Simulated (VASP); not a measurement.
# Si31Au (a cell with a defect) in VASP: a series of runs

The runs below take Si31Au (a cell with a defect) through single point, with LDA, PBE.

Everything below comes from runs of VASP 6.6.1. Logs are shortened: lines on timing, memory, paths and dates and some standing lists are left out, and cuts for length are marked.

**1. The cell of the first run**

The cell holds a defect, 32 atoms: a = 9.474 Å, b = 9.474 Å, c = 9.474 Å, α = 109.47°, β = 109.47°, γ = 109.47°.

**2. Single point, LDA**

Input file INCAR:

```
ALGO     = Normal         # electronic algorithm
EDIFF    = 1E-6           # SCF threshold, eV
ENCUT    = 400            # plane-wave cutoff, eV
GGA      = CA             # functional
GGA_COMPAT= False        
ISIF     = 2              # what is computed and relaxed
ISMEAR   = -1             # smearing method
LASPH    = True           # aspherical terms in the spheres
LCHARG   = True           # write CHGCAR
LELF     = True           # ELF
LREAL    = Auto         
LVHAR    = True         
LWAVE    = False          # write WAVECAR
NBANDS   = 90             # bands
NELECT   = 134.0        
NELM     = 120            # most SCF steps
PREC     = Accurate       # precision mode
SIGMA    = 0.01           # smearing width, eV
```

Input file KPOINTS:

```
Automatic mesh
0
Gamma
  1 1 1
  0.25 0.25 0.25
```

Input file POSCAR:

```
Si31Au
1.0
   -5.4697269702      5.4697269702      5.4697269702
    5.4697269702     -5.4697269702      5.4697269702
    5.4697269702      5.4697269702     -5.4697269702
Si Au
31 1
Direct
   -0.0067995092     -0.0063747957      0.2441596914
    0.0041386462      0.2553881430      0.0062379614
   -0.0045779989      0.5015154554      0.7512186427
    0.0064271861      0.7505497709      0.5005910676
    0.2548471890      0.0047411322      0.0061720837
    0.2496815733      0.2501223601      0.7570032987
    0.2358447344      0.4822771192      0.5005707458
    0.2504897045      0.7452847903      0.2498624942
    0.5011109239     -0.0040468628      0.7512100210
    0.4815401359      0.2363867091      0.5005237213
    0.5179258060      0.5184562066      0.2547272927
    0.4985364130      0.7497824173     -0.0050452721
    0.7501027141      0.0071001661      0.5005988131
    0.7447836082      0.2508632804      0.2498474023
    0.7493028406      0.4991925005     -0.0050119005
    0.7637305079      0.7643060642      0.7462660442
   -0.0001535422      0.0003594430      0.5006042735
   -0.0097935884      0.2425323844      0.2463121774
   -0.0001483183      0.5003520458      0.0005930049
    0.0094473317      0.7555827233      0.7524656545
    0.2420660065     -0.0093995530      0.2461930531
    0.2568824444      0.2575092971      0.0149033164
    0.2445058185      0.4968793224      0.7548788543
    0.2570120016      0.7432472763      0.5005103677
    0.4998021930      0.0003262953      0.0005187003
    0.4965041176      0.2450632099      0.7549583445
    0.5034038412      0.7581483623      0.2487212700
    0.7552295517      0.0100634657      0.7524844366
    0.7425618979      0.2575592152      0.5005024429
    0.7575695766      0.5037399916      0.2486929579
    0.7425848492      0.7432100516     -0.0138243949
    0.4997698873      0.5003340008      0.5005375876
```

Potentials or basis: VASP PAW LDA potentials, release 64 (Si, Au).

Run with:

```bash
cat potpaw_LDA.64/Si/POTCAR potpaw_LDA.64/Au/POTCAR > POTCAR
mpirun -np 1 vasp_std > vasp.out
```

OUTCAR:

```text
EDIFF = 1E-6
   ENCUT = 400
   GGA = CA
   ISIF = 2
   ISMEAR = -1
   LASPH = True
   LREAL = Auto
   NELECT = 134.0
   NELM = 120
   PREC = Accurate

 ion  position               nearest neighbor table
   1  0.993  0.994  0.244-  18 2.36  21 2.36  17 2.39  31 2.40
   2  0.004  0.255  0.006-  19 2.35  22 2.36  18 2.36  28 2.36
   3  0.995  0.502  0.751-  19 2.35  29 2.36  20 2.36  23 2.36
   4  0.006  0.751  0.501-  30 2.36  20 2.36  17 2.39  24 2.40
   5  0.255  0.005  0.006-  25 2.35  22 2.36  21 2.36  20 2.36
   6  0.250  0.250  0.757-  26 2.36  23 2.36  17 2.39  22 2.40
[... 24 lines left out ...]
  31  0.743  0.743  0.986-  12 2.36  15 2.36   1 2.40  16 2.41
  32  0.500  0.500  0.501-  10 2.45  16 2.45  11 2.45   7 2.45

  LATTYP: Found a body centered cubic cell.
 ALAT       =    10.9394539404

  Lattice vectors:

 A1 = (  -5.4697269702,   5.4697269702,   5.4697269702)
 A2 = (   5.4697269702,  -5.4697269702,   5.4697269702)
 A3 = (   5.4697269702,   5.4697269702,  -5.4697269702)

Analysis of symmetry for initial positions (statically):
=====================================================================
 Subroutine PRICEL returns:
 Original cell was already a primitive cell.

 Routine SETGRP: Setting up the symmetry group for a
 body centered cubic supercell.

 Subroutine GETGRP returns: Found  1 space group operations
 (whereof  1 operations were pure point group operations)
 out of a pool of 48 trial point group operations.

The static configuration has the point symmetry C_1 .

Analysis of symmetry for dynamics (positions and initial velocities):
=====================================================================
 Subroutine PRICEL returns:
 Original cell was already a primitive cell.

 Routine SETGRP: Setting up the symmetry group for a
 body centered cubic supercell.

 Subroutine GETGRP returns: Found  1 space group operations
 (whereof  1 operations were pure point group operations)
 out of a pool of 48 trial point group operations.

The dynamic configuration has the point symmetry C_1 .

 Subroutine INISYM returns: Found  1 space group operations
 (whereof  1 operations are pure point group operations),
 and found     1 'primitive' translations

----------------------------------------------------------------------------------------

[... 131 lines left out ...]
   NSW    =      0    number of steps for IOM
   IBRION =     -1    ionic relax: 0-MD 1-quasi-New 2-CG
   NFREE  =      0    steps in history (QN), initial steepest desc. (CG)
   ISIF   =      2    stress and relaxation
   ISYM   =      2    0-nonsym 1-usesym 2-fastsym
   POTIM  = 0.5000    time-step for ionic-motion
   TEBEG  =    0.0;   TEEND  =   0.0 temperature during run
   PSTRESS=    0.0 pullay stress
   NELECT =     134.0000    total number of electrons
   NUPDOWN=      -1.0000    fix difference up-down
   EMIN   =  10.00;   EMAX   =-10.00  energy-range for DOS
   EFERMI =   0.00;   METHOD = LEGACY
   ISMEAR =    -1;   SIGMA  =   0.01  broadening in eV -4-tet -1-fermi 0-gaus
   EFERMI_NEDOS =   21; number of points for ismear=-14 and -15
   IALGO  =     38    algorithm
   IMIX   =      4    mixing-type and parameters
     AMIX     =   0.40;   BMIX     =  1.00
     AMIX_MAG =   1.60;   BMIX_MAG =  1.00
  volume/ion in A,a.u.               =      20.46       138.04
  Fermi-wavevector in a.u.,A,eV,Ry     =   0.964845  1.823292 12.666010  0.930925
  Thomas-Fermi vector in A             =   2.094511
   LORBIT       =      0    0 simple, 1 ext, 2 COOP (PROOUT), +10 PAW based schemes
   GGA     = CA    functional components
   LHFCALC =     F    Hartree Fock is set to
   AEXX    =    0.0000 exact exchange contribution
   IVDW    =     0    specifies the selected vdW correction
   LEPSILON=     F    determine dielectric tensor
   LRPA    =     F    only Hartree local field effects (RPA)
 non-spin polarized calculation
  energy-cutoff  :      400.00
  volume of cell :      654.57
 maximum number of plane-waves:     11872
 NGX is ok and might be reduce to    64
   NGX = 31   NGY = 31   NGZ = 31

 number of electron     133.9999994 magnetization

 Free energy of the ion-electron system (eV)
  ---------------------------------------------------
  ext. energy  EPLUGINS =         0.00000000
  ---------------------------------------------------
  free energy    TOTEN  =      -191.06118240 eV

  energy without entropy =     -191.06118231  energy(sigma->0) =     -191.06118235

 E-fermi :   5.8614     XC(G=0):  -9.5641

 val. band max:        5.7018676247   @ k =   0.2500   0.2500   0.2500
 cond. band min:       6.0276270813   @ k =   0.2500   0.2500   0.2500
 fundamental gap:      0.3257594567
 Fermi energy:         5.8614140289

 k-point     1 :       0.2500    0.2500    0.2500
  band No.  band energies     occupation
      1      -5.4308      2.00000
      2      -5.4306      2.00000
      3      -5.4063      2.00000
      4      -5.2310      2.00000
      5      -3.6151      2.00000
      6      -3.6151      2.00000
[... 71 lines left out ...]
     78       7.2833      0.00000
     79       7.2834      0.00000
 [bands above 79 left out]

------------------------ aborting loop because EDIFF is reached ----------------------------------------

  FORCE on cell =-STRESS in cart. coord.  units (eV):
  Direction    XX          YY          ZZ          XY          YZ          ZX
  --------------------------------------------------------------------------------------
  -------------------------------------------------------------------------------------
  Total      -26.0314058    -26.0306666    -12.7199047     -0.0000704     -0.0100156      0.0282266
  in kB      -63.7164057    -63.7145962    -31.1341851     -0.0001723     -0.0245150      0.0690895
  external PRESSURE =     -52.8550623 kB  Pullay stress =       0.0000000 kB

 VOLUME and BASIS-vectors are now :
 -----------------------------------------------------------------------------
  energy-cutoff  :      400.00
  volume of cell :      654.57
      direct lattice vectors                 reciprocal lattice vectors
    -5.469726970  5.469726970  5.469726970     0.000000000  0.091412241  0.091412241
     5.469726970 -5.469726970  5.469726970     0.091412241  0.000000000  0.091412241
     5.469726970  5.469726970 -5.469726970     0.091412241  0.091412241  0.000000000

 POSITION                                       TOTAL-FORCE (eV/Angst)
 -----------------------------------------------------------------------------------
      1.33781      1.33316      9.53191         0.003816      0.002909      0.015655
      1.40839     -1.34015      1.38542         0.003319     -0.002188      0.003561
      1.40743      6.81049      4.07888         0.002207      0.002809     -0.001766
      6.80824     -1.33205      1.40236         0.002686     -0.003476     -0.013081
     -1.33425      1.40177      1.38612        -0.005796      0.002614      0.001223
      4.14301      4.13819     -1.40681        -0.003083     -0.005448      0.013256
[... 24 lines left out ...]
      5.39753      5.39069      2.73278        -0.001897      0.002613     -0.015319
      2.74089      2.73472      2.73249        -0.005450      0.001559      0.002219
 -----------------------------------------------------------------------------------
    total drift:                                0.002516     -0.001026     -0.001388

  FREE ENERGIE OF THE ION-ELECTRON SYSTEM (eV)
  ---------------------------------------------------
  free  energy   TOTEN  =      -191.0611823955 eV

  energy  without entropy=     -191.0611823140  energy(sigma->0) =     -191.06118235
```

It took 2.2 min on 1 thread of Intel Xeon 8481C, shared host; peak memory 0.39 GiB.

Results:

| Item | Value |
| --- | --- |
| Free energy | -191.0612 eV |
| Largest force | 0.170 eV/Å |

Forces in eV/Å, atoms in the order of the input:
```
Si   0.004  0.003  0.016
Si   0.003 -0.002  0.004
Si   0.002  0.003 -0.002
Si   0.003 -0.003 -0.013
Si  -0.006  0.003  0.001
Si  -0.003 -0.005  0.013
Si  -0.092  0.092  0.110
Si  -0.003 -0.004 -0.002
Si   0.006  0.002 -0.001
Si   0.089 -0.087  0.112
Si   0.090  0.091 -0.110
Si   0.001 -0.003  0.002
Si  -0.005  0.005 -0.015
Si  -0.001 -0.004 -0.003
Si  -0.001  0.004  0.000
Si  -0.091 -0.087 -0.113
Si   0.002  0.001  0.000
Si   0.003  0.003  0.009
Si   0.003  0.000 -0.001
Si   0.007 -0.006 -0.003
Si   0.007  0.001  0.008
Si  -0.004  0.002 -0.012
Si  -0.004 -0.004  0.007
Si   0.002  0.001  0.011
Si   0.004 -0.002 -0.001
Si  -0.005 -0.007  0.005
Si  -0.001  0.002 -0.011
Si  -0.006  0.000 -0.009
Si  -0.001  0.003  0.014
Si   0.003 -0.006 -0.005
Si  -0.002  0.003 -0.015
Au  -0.005  0.002  0.002
```

Caveat: the k points lie up to 0.81 Å⁻¹ apart, too coarse for converged energies, forces and pressures; the cell carries a net charge on a neutralising background, which shifts energy and pressure; the cell is charged against a uniform background, so pressure and absolute levels hang on convention; spin-orbit coupling is left out, which moves the levels of the heavy elements.

**3. Single point, PBE**

Input file INCAR:

```
SYSTEM = Si31Au
PREC = Accurate
ENCUT = 400
EDIFF = 1E-6
ISMEAR = -1
SIGMA = 0.01
LREAL = Auto
LASPH = .TRUE.
NELM = 120
ALGO = Normal
ISIF = 2
LWAVE = .FALSE.
LCHARG = .FALSE.
GGA = PE
NBANDS = 90
NELECT = 136.0
GGA_COMPAT = .FALSE.
```

Input file KPOINTS:

```
Automatic mesh
0
G
  1 1 1
  0 0 0
```

Input file POSCAR:

```
Si31Au
1.0
   -5.4697269702      5.4697269702      5.4697269702
    5.4697269702     -5.4697269702      5.4697269702
    5.4697269702      5.4697269702     -5.4697269702
Si Au
31 1
Direct
   -0.0027001000     -0.0019398232      0.2480169605
   -0.0026350131      0.2476075314     -0.0015408000
    0.0027252130      0.5007853490      0.7506466330
    0.0027399816      0.7502237814      0.5012280232
    0.2591359187      0.0088365950      0.0093442049
    0.2504885446      0.2484938391      0.7516911763
    0.2350039340      0.4815795110      0.4821227213
    0.2505304041      0.7511939431      0.2490083590
    0.5000804979     -0.0099880469      0.7494456173
    0.4997839049      0.2518534753      0.5173237158
    0.4997798791      0.5168647988      0.2521021165
    0.5001003161      0.7490181378     -0.0096061881
    0.7494831360      0.0006885100      0.4985168286
    0.7409762883      0.2498051764      0.2503122085
    0.7495195051      0.4980421377      0.0012153844
    0.7652440727      0.7471393218      0.7476578489
    0.0000246225     -0.0005913464      0.4998398892
   -0.0164251684      0.2422798245      0.2426538331
    0.0000572593      0.4994326816     -0.0001712176
    0.0164759869      0.7588472644      0.7592576345
    0.2535693741      0.0058589493      0.2573632648
    0.2535813983      0.2568612143      0.0062820228
    0.2490971391      0.4954371734      0.7422693376
    0.2491418646      0.7417891955      0.4959396918
    0.5001089117     -0.0005580212     -0.0001560480
    0.5000089881      0.2401440919      0.7569229395
    0.5000055380      0.7564578052      0.2404169388
    0.7511266704     -0.0070102734      0.7470425323
    0.7463307310      0.2522990012      0.5037960852
    0.7463464058      0.5033035125      0.2527664856
    0.7511944069      0.7465722094     -0.0065330815
    0.5004260338      0.4996656312      0.4999728736
```

Potentials or basis: VASP PAW PBE potentials, release 64 (Si, Au).

Run with:

```bash
cat potpaw_PBE.64/Si/POTCAR potpaw_PBE.64/Au/POTCAR > POTCAR
mpirun -np 1 vasp_gam > vasp.out
```

Run time: 2.4 min. Hardware: 1 thread of Intel Xeon 8481C, shared host; peak memory 0.52 GiB.

Results (log left out):

```
Free energy   : -160.0838 eV
Largest force : 0.297 eV/Å
```

Forces in eV/Å, atoms in the order of the input:
```
Si   0.088 -0.161  0.234
Si   0.088  0.229 -0.164
Si   0.086 -0.232  0.163
Si   0.082  0.160 -0.229
Si   0.193 -0.079 -0.076
Si  -0.086  0.161  0.233
Si  -0.039 -0.156 -0.154
Si  -0.085  0.230  0.165
Si  -0.193 -0.081  0.079
Si   0.044  0.165 -0.152
Si   0.047 -0.154  0.167
Si  -0.197  0.074 -0.074
Si  -0.087 -0.163 -0.231
Si   0.196  0.077  0.081
Si  -0.087 -0.229 -0.160
Si  -0.049  0.163  0.168
Si  -0.002  0.003 -0.001
Si   0.158  0.104  0.098
Si  -0.001 -0.002  0.003
Si   0.152 -0.097 -0.103
Si   0.175 -0.061  0.017
Si   0.174  0.023 -0.065
Si  -0.173  0.057  0.018
Si  -0.174  0.021  0.054
Si  -0.001  0.003  0.002
Si  -0.162 -0.100  0.095
Si  -0.151  0.100 -0.103
Si  -0.177 -0.065 -0.024
Si   0.176 -0.021  0.061
Si   0.176  0.064 -0.023
Si  -0.173 -0.022 -0.071
Au   0.005 -0.012 -0.009
```

Levels at points of the mesh, in eV from the Fermi level:
| k point | band 66 | band 67 | band 68 | band 69 | band 70 | band 71 |
| --- | --- | --- | --- | --- | --- | --- |
| (0.00, 0.00, 0.00) | -1.27 | -0.12 | -0.12 | 0.11 | 0.12 | 0.14 |

Caveat: the k points lie up to 0.81 Å⁻¹ apart, too coarse for converged energies, forces and pressures; the cell carries a net charge on a neutralising background, which shifts energy and pressure; the cell is charged against a uniform background, so pressure and absolute levels hang on convention; spin-orbit coupling is left out, which moves the levels of the heavy elements.
